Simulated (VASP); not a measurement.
Wanted: the native input for a VASP 6.6.1 run.

| Quantity | Value |
| --- | --- |
| Task | single point |
| Functional | PBE |
| Potentials or basis | VASP PAW PBE potentials, release 64 (In_d, Cu) |
| Cutoff | 520 eV |
| k mesh | 6 × 6 × 4 |
| Occupations | gaussian, width 0.1 eV |
| Spin | no spin polarisation |
| Dipole correction | no |
| Further INCAR settings | ALGO = Fast; EDIFF = 1e-06; NBANDS = 44 |

The structure of InCu2 lies in POSCAR:

```
InCu2
1.0
    4.2942990000      0.0000000000      0.0000000000
   -2.1471490000      3.7189720000      0.0000000000
    0.0000000000      0.0000000000      5.2328000000
In Cu
2 4
Direct
    0.3333330000      0.6666670000      0.7500000000
    0.6666670000      0.3333330000      0.2500000000
    0.3333330000      0.6666670000      0.2500000000
    0.6666670000      0.3333330000      0.7500000000
    0.0000000000      0.0000000000      0.0000000000
    0.0000000000      0.0000000000      0.5000000000
```

One way to write it, as run:

INCAR

```
  PREC = Accurate
  ENCUT = 520
  EDIFF = 1E-6
  ISMEAR = 0
  SIGMA = 0.1
  LREAL = F
  LASPH = T
  NELM = 100
  ALGO = Fast
  ISIF = 2
  LWAVE = F
  LCHARG = F
  GGA = PE
  NBANDS = 44
```

KPOINTS

```
Automatic mesh
0
Gamma
  6 6 4
```

Potentials or basis: VASP PAW PBE potentials, release 64 (In_d, Cu).

Run with:

```bash
$ cat potpaw_PBE.64/In_d/POTCAR potpaw_PBE.64/Cu/POTCAR > POTCAR
$ mpirun -np 1 vasp_std > vasp.out
```

It gave:

```json
{
  "Pressure": "14.4 GPa",
  "Band gap on the k mesh": "none (metal or under the smearing width)"
}
```

Run time: 82 s on 1 thread of Intel(R) Xeon(R) Platinum 8488C (Sapphire Rapids), on a shared host, peak memory 0.22 GiB.
